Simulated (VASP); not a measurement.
## Input and output of a VASP PBE single-point calculation on Cs3Bi (strained database structure)

INCAR

```
ENCUT = 520
LWAVE = .FALSE.
EDIFF = 1E-7
SIGMA = 0.02
LREAL = .FALSE.
NBANDS = 29
NELM = 120
ISIF = 2
NSW = 0
PREC = Accurate
LASPH = .TRUE.
LCHARG = .FALSE.
ISMEAR = -1
IBRION = -1
GGA = PE
```

KPOINTS

```
KPOINTS created by Atomic Simulation Environment
0
Gamma
6 6 6
0 0 0
```

KPOINTS_OPT

```
special points
7
Reciprocal
0.0000000000 0.0000000000 0.0000000000 1
0.5000000000 0.0000000000 0.5000000000 1
0.6250000000 0.2500000000 0.6250000000 1
0.3750000000 0.3750000000 0.7500000000 1
0.5000000000 0.5000000000 0.5000000000 1
0.5000000000 0.2500000000 0.7500000000 1
0.0000000000 0.5000000000 0.5000000000 1
```

POSCAR

```
Cs Bi
 1.0000000000000000
     0.0000000000000000    4.8499213434000001    4.4448259842000004
     4.8499213434000001    0.0000000000000000    4.4448259842000004
     4.8499213434000001    4.8499213434000001    0.0000000000000000
 Cs  Bi
   3   1
Cartesian
  2.4249606717000001  2.4249606717000001  2.2224129920999998
  7.2748820151000002  7.2748820151000002  6.6672389762999993
  4.8499213434000001  4.8499213434000001  4.4448259841999995
  0.0000000000000000  0.0000000000000000  0.0000000000000000
```

VASP ran with the recommended PBE PAW datasets (42 valence electrons in the cell).

Command

```
mpirun -np 1 vasp_std
```

From OUTCAR

```
k-points           NKPTS =     30   k-points in BZ     NKDIM =     30   number of bands    NBANDS=     29

   NELECT =      42.0000    total number of electrons

   dimension x,y,z NGX =    50 NGY =   50 NGZ =   54
   dimension x,y,z NGXF=   100 NGYF=  100 NGZF=  108

  energy-cutoff  :      520.00
  volume of cell :      209.10
      direct lattice vectors                 reciprocal lattice vectors
     0.000000000  4.849921343  4.444825984    -0.103094455  0.103094455  0.112490343
     4.849921343  0.000000000  4.444825984     0.103094455 -0.103094455  0.112490343
     4.849921343  4.849921343  0.000000000     0.103094455  0.103094455 -0.112490343

 k-points in reciprocal lattice and weights: KPOINTS created by Atomic Simulation Env
   0.00000000  0.00000000  0.00000000       0.005
   0.16666667  0.00000000  0.00000000       0.037
   0.33333333 -0.00000000  0.00000000       0.037
   0.50000000 -0.00000000  0.00000000       0.019
   0.16666667  0.16666667  0.00000000       0.009
   0.33333333  0.16666667  0.00000000       0.037
   0.50000000  0.16666667  0.00000000       0.037
  -0.33333333  0.16666667  0.00000000       0.037
   ...

 E-fermi :   2.5972

 k-point     1 :       0.0000    0.0000    0.0000
  band No.  band energies     occupation
      1     -21.0646      2.00000
      2     -20.2535      2.00000
      3     -20.2154      2.00000
      4     -18.5278      2.00000
      5     -18.5206      2.00000
      6     -18.5151      2.00000
      7     -18.5151      2.00000
      8     -18.5068      2.00000
      9      -8.0310      2.00000
     10      -8.0310      2.00000
     11      -7.8935      2.00000
     12      -7.3753      2.00000
     13      -7.1848      2.00000
     14      -7.1848      2.00000
     15      -6.9215      2.00000
     16      -6.9215      2.00000
     17      -6.8762      2.00000
     18      -6.4712      2.00000
     19       2.0393      2.00000
     20       2.0393      2.00000
     21       2.1566      2.00000
     22       2.6775      0.03538
     23       3.4891      0.00000
     24       3.8263      0.00000
     25       5.4260      0.00000
     26       5.4260      0.00000
     27       5.4861      0.00000
     28       6.9041      0.00000
     29       6.9041      0.00000

 k-point     2 :       0.1667    0.0000    0.0000
  band No.  band energies     occupation
      1     -21.0623      2.00000
      2     -20.2528      2.00000
      3     -20.2190      2.00000
      4     -18.5277      2.00000
      5     -18.5206      2.00000
      6     -18.5151      2.00000
      7     -18.5150      2.00000
      8     -18.5068      2.00000
      9      -8.0454      2.00000
     10      -8.0415      2.00000
     11      -7.9152      2.00000
     12      -7.3284      2.00000
     13      -7.1685      2.00000
     14      -7.1575      2.00000
     15      -7.0286      2.00000
     16      -6.9230      2.00000
     17      -6.9083      2.00000
     18      -6.3568      2.00000
     19       1.7362      2.00000
     20       2.0131      2.00000
     21       2.0731      2.00000
     22       3.3860      0.00000
     23       3.7774      0.00000
     24       4.1470      0.00000
     25       5.0790      0.00000
     26       5.3471      0.00000
     27       5.3834      0.00000
     28       6.4098      0.00000
     29       6.7654      0.00000

 k-point     3 :       0.3333   -0.0000    0.0000
  band No.  band energies     occupation
      1     -21.0575      2.00000
      2     -20.2492      2.00000
      3     -20.2285      2.00000
      4     -18.5276      2.00000
      5     -18.5206      2.00000
      6     -18.5151      2.00000
      7     -18.5147      2.00000
      8     -18.5069      2.00000
      9      -8.0724      2.00000
     10      -8.0587      2.00000
     11      -7.9605      2.00000
     12      -7.2418      2.00000
     13      -7.1965      2.00000
     14      -7.1394      2.00000
     15      -7.0566      2.00000
     16      -6.9530      2.00000
     17      -6.9243      2.00000
     18      -6.2414      2.00000
     19       1.5991      2.00000
     20       1.9988      2.00000
     21       2.0216      2.00000
     22       4.2996      0.00000
     23       4.4758      0.00000
     24       4.6844      0.00000
     25       4.8485      0.00000
     26       5.2347      0.00000
     27       5.2774      0.00000
     28       5.7540      0.00000
     29       6.4136      0.00000

 k-point     4 :       0.5000   -0.0000    0.0000
  band No.  band energies     occupation
      1     -21.0551      2.00000
      2     -20.2427      2.00000
      3     -20.2379      2.00000
      4     -18.5275      2.00000
      5     -18.5206      2.00000
      6     -18.5150      2.00000
      7     -18.5145      2.00000
      8     -18.5069      2.00000
      9      -8.0852      2.00000
     10      -8.0702      2.00000
     11      -7.9836      2.00000
     12      -7.1821      2.00000
     13      -7.1612      2.00000
     14      -7.1267      2.00000
     15      -7.1223      2.00000
     16      -6.9799      2.00000
     17      -6.9239      2.00000
     18      -6.1972      2.00000
     19       1.5896      2.00000
     20       2.0052      2.00000
     21       2.0127      2.00000
     22       4.6192      0.00000
     23       4.8998      0.00000
     24       4.9050      0.00000
     25       5.0183      0.00000
     26       5.2575      0.00000
     27       5.5848      0.00000
     28       5.7401      0.00000
     29       6.0884      0.00000

 k-point     5 :       0.1667    0.1667    0.0000
  band No.  band energies     occupation
      1     -21.0614      2.00000
      2     -20.2495      2.00000
      3     -20.2233      2.00000
      4     -18.5275      2.00000
      5     -18.5206      2.00000
      6     -18.5151      2.00000
      7     -18.5151      2.00000
      8     -18.5069      2.00000
      9      -8.0642      2.00000
     10      -8.0642      2.00000
     11      -7.8888      2.00000
     12      -7.2642      2.00000
     13      -7.1623      2.00000
     14      -7.1623      2.00000
     15      -7.1257      2.00000
     16      -6.9071      2.00000
     17      -6.9071      2.00000
     18      -6.3252      2.00000
     19       1.5640      2.00000
     20       2.1347      2.00000
     21       2.1347      2.00000
     22       3.4140      0.00000
     23       3.6791      0.00000
     24       4.6078      0.00000
     25       5.0362      0.00000
     26       5.3722      0.00000
     27       5.3722      0.00000
     28       6.6983      0.00000
     29       6.6983      0.00000

 k-point     6 :       0.3333    0.1667    0.0000
  band No.  band energies     occupation
      1     -21.0574      2.00000
      2     -20.2451      2.00000
      3     -20.2326      2.00000
      4     -18.5273      2.00000
      5     -18.5205      2.00000
      6     -18.5151      2.00000
      7     -18.5149      2.00000
      8     -18.5069      2.00000
      9      -8.0943      2.00000
     10      -8.0906      2.00000
     11      -7.9065      2.00000
     12      -7.2996      2.00000
     13      -7.1530      2.00000
     14      -7.1292      2.00000
     15      -7.0917      2.00000
     16      -6.9264      2.00000
     17      -6.9081      2.00000
     18      -6.2483      2.00000
     19       1.4825      2.00000
     20       2.1318      2.00000
     21       2.1591      2.00000
     22       4.0976      0.00000
     23       4.1261      0.00000
     24       4.5652      0.00000
     25       4.9598      0.00000
     26       5.3409      0.00000
     27       5.4386      0.00000
     28       6.0627      0.00000
     29       6.3825      0.00000

 k-point     7 :       0.5000    0.1667    0.0000
  band No.  band energies     occupation
      1     -21.0543      2.00000
      2     -20.2442      2.00000
      3     -20.2374      2.00000
      4     -18.5273      2.00000
      5     -18.5205      2.00000
      6     -18.5150      2.00000
      7     -18.5146      2.00000
      8     -18.5069      2.00000
      9      -8.1060      2.00000
     10      -8.1057      2.00000
     11      -7.9457      2.00000
     12      -7.3176      2.00000
     13      -7.1358      2.00000
     14      -7.0987      2.00000
     15      -7.0419      2.00000
     16      -6.9457      2.00000
     17      -6.9282      2.00000
     18      -6.2029      2.00000
     19       1.6570      2.00000
     20       2.0355      2.00000
     21       2.0943      2.00000
     22       4.3138      0.00000
     23       4.5714      0.00000
     24       4.7900      0.00000
     25       5.0177      0.00000
     26       5.4063      0.00000
     27       5.4997      0.00000
     28       5.8516      0.00000
     29       6.0861      0.00000

 ...

  Total        0.2233871      0.2233871      0.6404389      0.0000000      0.0000000      0.0000000
  in kB        1.7116481      1.7116481      4.9072044      0.0000000      0.0000000      0.0000000
  external PRESSURE =       2.7768335 kB  Pullay stress =       0.0000000 kB

 POSITION                                       TOTAL-FORCE (eV/Angst)
 -----------------------------------------------------------------------------------
      2.42496      2.42496      2.22241         0.000000      0.000000     -0.000000
      7.27488      7.27488      6.66724        -0.000000      0.000000      0.000000
      4.84992      4.84992      4.44483         0.000000     -0.000000      0.000000
      0.00000      0.00000      0.00000        -0.000000     -0.000000      0.000000
 -----------------------------------------------------------------------------------
    total drift:                               -0.000000     -0.000000     -0.000000

  FREE ENERGIE OF THE ION-ELECTRON SYSTEM (eV)
  ---------------------------------------------------
  free  energy   TOTEN  =        -7.7096262495 eV

  energy  without entropy=       -7.7095903257  energy(sigma->0) =       -7.70960829
```

```json
{
  "gap between bands v and c": "0.18 eV",
  "least direct gap": "0.52 eV",
  "pressure": "0.3 GPa"
}
```

Band v is the last that the valence electrons fill when counted band by band, and c is the next.

The run took about 4.2 min on one core of a shared host (Intel Xeon Platinum 8488C) and held 0.5 GiB at most.
